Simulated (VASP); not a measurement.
# MnZn (Fm-3m) in VASP: single point with PBE

Aim: the single point of MnZn with PBE.

All numbers are computed with VASP 6.6.1; they aren't measurements. Logs are shortened: lines on timing, memory, paths and dates and some standing lists are left out, and cuts for length are marked.

## (1) The cell of the first run

The structure is cubic, space group Fm-3m (No. 225). The conventional cell has a = 5.065 Å, b = 5.065 Å, c = 5.065 Å, α = 90.00°, β = 90.00°, γ = 90.00°. Within 3.3 Å of Mn (site symmetry m-3m) lie 6 Zn at 2.53 Å. Zn (site symmetry m-3m) has 6 Mn at 2.53 Å within 3.3 Å.

## (2) Single point, PBE, collinear spin, ferromagnetic start

File INCAR:

```
PREC = Accurate
ENCUT = 500
EDIFF = 1E-6
ISMEAR = 0
SIGMA = 0.1
LREAL = False
LASPH = True
NELM = 200
ALGO = Normal
ISIF = 2
LWAVE = False
LCHARG = False
ISPIN = 2
MAGMOM = 3.72 0
LORBIT = 11
LMAXMIX = 4
GGA = PE
NBANDS = 24
GGA_COMPAT = False
```

File KPOINTS:

```
regular mesh
0
Gamma
  18 18 18
```

File POSCAR:

```
MnZn
1.0
    0.0000000000      2.5323193016      2.5323193016
    2.5323193016      0.0000000000      2.5323193016
    2.5323193016      2.5323193016      0.0000000000
Mn Zn
1 1
Direct
    0.5000000000      0.5000000000      0.5000000000
    0.0000000000      0.0000000000      0.0000000000
```

Potentials or basis: VASP PAW PBE potentials, release 64 (Mn_pv, Zn).

Command:

```sh
cat potpaw_PBE.64/Mn_pv/POTCAR potpaw_PBE.64/Zn/POTCAR > POTCAR
mpirun -np 1 vasp_std > vasp.out
```

OUTCAR:

```text
PREC = Accurate
   ENCUT = 500
   EDIFF = 1E-6
   ISMEAR = 0
   LREAL = False
   LASPH = True
   NELM = 200
   ISIF = 2
   ISPIN = 2
   LORBIT = 11
   GGA = PE

 ion  position               nearest neighbor table
   1  0.500  0.500  0.500-   2 2.53   2 2.53   2 2.53   2 2.53   2 2.53   2 2.53
   2  0.000  0.000  0.000-   1 2.53   1 2.53   1 2.53   1 2.53   1 2.53   1 2.53

  LATTYP: Found a face centered cubic cell.
 ALAT       =     5.0646386032

  Lattice vectors:

 A1 = (   0.0000000000,   2.5323193016,   2.5323193016)
 A2 = (   2.5323193016,   0.0000000000,   2.5323193016)
 A3 = (   2.5323193016,   2.5323193016,   0.0000000000)

Analysis of symmetry for initial positions (statically):
=====================================================================
 Subroutine PRICEL returns:
 Original cell was already a primitive cell.

 Routine SETGRP: Setting up the symmetry group for a
 face centered cubic supercell.

 Subroutine GETGRP returns: Found 48 space group operations
 (whereof 48 operations were pure point group operations)
 out of a pool of 48 trial point group operations.

The static configuration has the point symmetry O_h .

Analysis of symmetry for dynamics (positions and initial velocities):
=====================================================================
 Subroutine PRICEL returns:
 Original cell was already a primitive cell.

 Routine SETGRP: Setting up the symmetry group for a
 face centered cubic supercell.

 Subroutine GETGRP returns: Found 48 space group operations
 (whereof 48 operations were pure point group operations)
 out of a pool of 48 trial point group operations.

The dynamic configuration has the point symmetry O_h .

Analysis of structural, dynamic, and magnetic symmetry:
=====================================================================
 Subroutine PRICEL returns:
 Original cell was already a primitive cell.

 Routine SETGRP: Setting up the symmetry group for a
 face centered cubic supercell.

 Subroutine GETGRP returns: Found 48 space group operations
 (whereof 48 operations were pure point group operations)
 out of a pool of 48 trial point group operations.

The overall configuration has the point symmetry O_h .

 Subroutine INISYM returns: Found 48 space group operations
 (whereof 48 operations are pure point group operations),
 and found     1 'primitive' translations

----------------------------------------------------------------------------------------

                                     Primitive cell

  volume of cell :      32.4777

  direct lattice vectors                    reciprocal lattice vectors
     0.000000000  2.532319302  2.532319302    -0.197447454  0.197447454  0.197447454
     2.532319302  0.000000000  2.532319302     0.197447454 -0.197447454  0.197447454
     2.532319302  2.532319302  0.000000000     0.197447454  0.197447454 -0.197447454

  length of vectors
     3.581240301  3.581240301  3.581240301     0.341989023  0.341989023  0.341989023

  position of ions in fractional coordinates (direct lattice)
     0.500000000  0.500000000  0.500000000
     0.000000000  0.000000000  0.000000000

  ion indices of the primitive-cell ions
   primitive index   ion index
                 1           1
                 2           2

----------------------------------------------------------------------------------------

 KPOINTS: regular mesh

Automatic generation of k-mesh.
 Grid dimensions read from file:
 generate k-points for:   18   18   18

 Generating k-lattice:

  Cartesian coordinates                     Fractional coordinates (reciprocal lattice)
    -0.010969303  0.010969303  0.010969303     0.055555556  0.000000000  0.000000000
     0.010969303 -0.010969303  0.010969303     0.000000000  0.055555556  0.000000000
     0.010969303  0.010969303 -0.010969303     0.000000000  0.000000000  0.055555556

  Length of vectors
     0.018999390  0.018999390  0.018999390

  Shift w.r.t. Gamma in fractional coordinates (k-lattice)
     0.000000000  0.000000000  0.000000000

 Subroutine IBZKPT returns following result:
 ===========================================

 Found    195 irreducible k-points:

 Following reciprocal coordinates:
            Coordinates               Weight
  0.000000  0.000000  0.000000      1.000000
  0.055556  0.000000  0.000000      8.000000
  0.111111  0.000000  0.000000      8.000000
  0.166667  0.000000  0.000000      8.000000
  0.222222  0.000000  0.000000      8.000000
  0.277778  0.000000  0.000000      8.000000
[... 16 lines left out ...]
 -0.277778  0.055556  0.000000     24.000000
 -0.222222  0.055556  0.000000     24.000000
 [... further k-points ...]
   k-points           NKPTS =    195   k-points in BZ     NKDIM =    195   number of bands    NBANDS=     24
   number of dos      NEDOS =    301   number of ions     NIONS =      2
   total plane-waves  NPLWV =  21952
   dimension x,y,z NGX =    28 NGY =   28 NGZ =   28
   dimension x,y,z NGXF=    56 NGYF=   56 NGZF=   56
   ions per type =               1   1
   NGX,Y,Z   is equivalent  to a cutoff of  13.00, 13.00, 13.00 a.u.
   NGXF,Y,Z  is equivalent  to a cutoff of  26.00, 26.00, 26.00 a.u.
 SYSTEM =  unknown system
   PREC   = accura    normal or accurate (medium, high low for compatibility)
   ISTART =      0    job   : 0-new  1-cont  2-samecut
   ICHARG =      2    charge: 1-file 2-atom 10-const
   ISPIN  =      2    spin polarized calculation?
   LNONCOLLINEAR =      F non collinear calculations
   LSORBIT =      F    spin-orbit coupling
   LASPH  =      T    aspherical Exc in radial PAW
   ENCUT  =  500.0 eV  36.75 Ry    6.06 a.u.   6.53  6.53  6.53*2*pi/ulx,y,z
   NELM   =    200;   NELMIN=  2; NELMDL= -5     # of ELM steps
   EDIFF  = 0.1E-05   stopping-criterion for ELM
   LREAL  =      F    real-space projection
   EDIFFG = 0.1E-04   stopping-criterion for IOM
   NSW    =      0    number of steps for IOM
   IBRION =     -1    ionic relax: 0-MD 1-quasi-New 2-CG
   NFREE  =      0    steps in history (QN), initial steepest desc. (CG)
   ISIF   =      2    stress and relaxation
   ISYM   =      2    0-nonsym 1-usesym 2-fastsym
   POTIM  = 0.5000    time-step for ionic-motion
   TEBEG  =    0.0;   TEEND  =   0.0 temperature during run
   PSTRESS=    0.0 pullay stress
   NELECT =      25.0000    total number of electrons
   NUPDOWN=      -1.0000    fix difference up-down
   EMIN   =  10.00;   EMAX   =-10.00  energy-range for DOS
   EFERMI =   0.00;   METHOD = LEGACY
   ISMEAR =     0;   SIGMA  =   0.10  broadening in eV -4-tet -1-fermi 0-gaus
   EFERMI_NEDOS =   21; number of points for ismear=-14 and -15
   IALGO  =     38    algorithm
   IMIX   =      4    mixing-type and parameters
     AMIX     =   0.40;   BMIX     =  1.00
     AMIX_MAG =   1.60;   BMIX_MAG =  1.00
  volume/ion in A,a.u.               =      16.24       109.59
  Fermi-wavevector in a.u.,A,eV,Ry     =   1.500352  2.835253 30.627460  2.251055
  Thomas-Fermi vector in A             =   2.611863
   LORBIT       =     11    0 simple, 1 ext, 2 COOP (PROOUT), +10 PAW based schemes
   GGA     = PE    functional components
   LHFCALC =     F    Hartree Fock is set to
   AEXX    =    0.0000 exact exchange contribution
   IVDW    =     0    specifies the selected vdW correction
   LEPSILON=     F    determine dielectric tensor
   LRPA    =     F    only Hartree local field effects (RPA)
 spin polarized calculation
 Gauss-broadening in eV      SIGMA  =   0.10
  energy-cutoff  :      500.00
  volume of cell :       32.48
 maximum number of plane-waves:       869
 NGX is ok and might be reduce to    28
   NGX = 13   NGY = 13   NGZ = 13

 number of electron      25.0000026 magnetization       3.4316651

 Free energy of the ion-electron system (eV)
  ---------------------------------------------------
  ext. energy  EPLUGINS =         0.00000000
  ---------------------------------------------------
  free energy    TOTEN  =        -8.99020773 eV

  energy without entropy =       -8.97805954  energy(sigma->0) =       -8.98413364

 E-fermi :   4.2911     XC(G=0): -11.3290

 val. band max:        4.2905671581   @ k =   0.3889   0.2222   0.0556
 cond. band min:       4.2910895662   @ k =  -0.3333   0.1111   0.0000
 fundamental gap:      0.0005224081
 Fermi energy:         4.2910647640

 spin component 1

 k-point     1 :       0.0000    0.0000    0.0000
  band No.  band energies     occupation
      1     -45.2966      1.00000
      2     -45.2966      1.00000
      3     -45.2966      1.00000
      4      -4.1777      1.00000
      5      -3.0778      1.00000
      6      -3.0778      1.00000
[... 16 lines left out ...]
     23      19.3988      0.00000
     24      19.3988      0.00000

 k-point     2 :       0.0556    0.0000    0.0000
  band No.  band energies     occupation
      1     -45.2970      1.00000
      2     -45.2967      1.00000
      3     -45.2967      1.00000
      4      -4.1204      1.00000
      5      -3.0722      1.00000
      6      -3.0722      1.00000
[... 16 lines left out ...]
     23      19.0477      0.00000
     24      19.1750      0.00000

 k-point     3 :       0.1111    0.0000    0.0000
  band No.  band energies     occupation
      1     -45.2980      1.00000
      2     -45.2969      1.00000
      3     -45.2969      1.00000
      4      -3.9500      1.00000
      5      -3.0562      1.00000
      6      -3.0562      1.00000
[... 16 lines left out ...]
     23      18.4558      0.00000
     24      19.6332      0.00000
[... 514 lines left out ...]
 k-point    23 :      -0.2778    0.0556    0.0000
  band No.  band energies     occupation
      1     -45.3044      1.00000
      2     -45.2984      1.00000
      3     -45.2979      1.00000
      4      -3.0352      1.00000
      5      -2.9695      1.00000
      6      -2.9490      1.00000
[... 16 lines left out ...]
     23      20.4686      0.00000
     24      22.7749      0.00000

 k-point    24 :      -0.2222    0.0556    0.0000
  band No.  band energies     occupation
      1     -45.3024      1.00000
      2     -45.2980      1.00000
      3     -45.2975      1.00000
      4      -3.1868      1.00000
      5      -2.9958      1.00000
      6      -2.9775      1.00000
[... 16 lines left out ...]
     23      19.6623      0.00000
     24      21.7978      0.00000

 [... further k-points ...]

 spin component 2

 k-point     1 :       0.0000    0.0000    0.0000
  band No.  band energies     occupation
      1     -41.6562      1.00000
      2     -41.6562      1.00000
      3     -41.6562      1.00000
      4      -3.9877      1.00000
      5      -2.9815      1.00000
      6      -2.9815      1.00000
[... 16 lines left out ...]
     23      20.2159      0.00000
     24      20.2159      0.00000

 k-point     2 :       0.0556    0.0000    0.0000
  band No.  band energies     occupation
      1     -41.6566      1.00000
      2     -41.6563      1.00000
      3     -41.6563      1.00000
      4      -3.9306      1.00000
      5      -2.9778      1.00000
      6      -2.9778      1.00000
[... 16 lines left out ...]
     23      19.8678      0.00000
     24      19.8678      0.00000

 k-point     3 :       0.1111    0.0000    0.0000
  band No.  band energies     occupation
      1     -41.6579      1.00000
      2     -41.6565      1.00000
      3     -41.6565      1.00000
      4      -3.7615      1.00000
      5      -2.9679      1.00000
      6      -2.9679      1.00000
[... 16 lines left out ...]
     23      19.3131      0.00000
     24      20.4927      0.00000
[... 514 lines left out ...]
 k-point    23 :      -0.2778    0.0556    0.0000
  band No.  band energies     occupation
      1     -41.6663      1.00000
      2     -41.6584      1.00000
      3     -41.6579      1.00000
      4      -3.0026      1.00000
      5      -2.9264      1.00000
      6      -2.9102      1.00000
[... 16 lines left out ...]
     23      21.0534      0.00000
     24      23.2803      0.00000

 k-point    24 :      -0.2222    0.0556    0.0000
  band No.  band energies     occupation
      1     -41.6636      1.00000
      2     -41.6579      1.00000
      3     -41.6573      1.00000
      4      -3.0758      1.00000
      5      -2.9379      1.00000
      6      -2.9242      1.00000
[... 16 lines left out ...]
     23      20.3478      0.00000
     24      22.3961      0.00000

 [... further k-points ...]

------------------------ aborting loop because EDIFF is reached ----------------------------------------

  FORCE on cell =-STRESS in cart. coord.  units (eV):
  Direction    XX          YY          ZZ          XY          YZ          ZX
  --------------------------------------------------------------------------------------
  -------------------------------------------------------------------------------------
  Total        0.0414045      0.0414045      0.0414045      0.0000000      0.0000000     -0.0000000
  in kB        2.0425487      2.0425487      2.0425487      0.0000000      0.0000000     -0.0000000
  external PRESSURE =       2.0425487 kB  Pullay stress =       0.0000000 kB

 VOLUME and BASIS-vectors are now :
 -----------------------------------------------------------------------------
  energy-cutoff  :      500.00
  volume of cell :       32.48
      direct lattice vectors                 reciprocal lattice vectors
     0.000000000  2.532319302  2.532319302    -0.197447454  0.197447454  0.197447454
     2.532319302  0.000000000  2.532319302     0.197447454 -0.197447454  0.197447454
     2.532319302  2.532319302  0.000000000     0.197447454  0.197447454 -0.197447454

 POSITION                                       TOTAL-FORCE (eV/Angst)
 -----------------------------------------------------------------------------------
      2.53232      2.53232      2.53232         0.000000      0.000000     -0.000000
      0.00000      0.00000      0.00000         0.000000     -0.000000      0.000000
 -----------------------------------------------------------------------------------
    total drift:                                0.000000      0.000000      0.000000

  FREE ENERGIE OF THE ION-ELECTRON SYSTEM (eV)
  ---------------------------------------------------
  free  energy   TOTEN  =        -8.9902077339 eV

  energy  without entropy=       -8.9780595373  energy(sigma->0) =       -8.98413364

 total charge

# of ion       s       p       d       tot
------------------------------------------
    1        0.284   6.183   5.042  11.510
    2        0.706   0.466   9.708  10.880
--------------------------------------------------
tot          0.991   6.649  14.750  22.390

 magnetization (x)

# of ion       s       p       d       tot
------------------------------------------
    1        0.030   0.001   3.421   3.451
    2       -0.057  -0.035   0.028  -0.064
--------------------------------------------------
tot         -0.027  -0.035   3.449   3.388
```

It took 6.9 min on 1 thread of AMD EPYC 7R43 (Zen 3), shared host; peak memory 0.3 GiB.

Results:

```
Free energy                                           : -8.9902 eV
Pressure                                              : 0.2 GPa
Net moment                                            : 3.43 μB per cell
Site moments                                          : Mn +3.45; Zn -0.06 μB
Valence electrons inside the program's atomic spheres : Mn 11.51; Zn 10.88
```

Levels at points of the mesh, in eV from the Fermi level:
Spin up:
```
           k point  band 10  band 11  band 12  band 13  band 14  band 15  band 16  band 17  band 18  band 19
(0.00, 0.00, 0.00)    -2.15    -2.15    -2.15    -1.62    -1.62     7.54     7.54     7.54    11.30    13.02
(0.50, 0.00, 0.00)    -3.99    -2.67    -2.67    -1.79    -1.79    -0.76     8.75     8.75     9.08     9.08
(0.50, 0.50, 0.00)    -2.54    -2.15    -1.69    -1.69    -1.46     0.94     2.70     2.70     6.61     8.35
```
Spin down:
```
           k point  band 9  band 10  band 11  band 12  band 13  band 14
(0.00, 0.00, 0.00)   -7.18     0.95     0.95     0.95     1.21     1.21
(0.50, 0.00, 0.00)   -3.97    -3.59    -0.16    -0.16     1.55     1.55
(0.50, 0.50, 0.00)   -3.83    -2.05     0.08     1.49     1.82     1.82
```
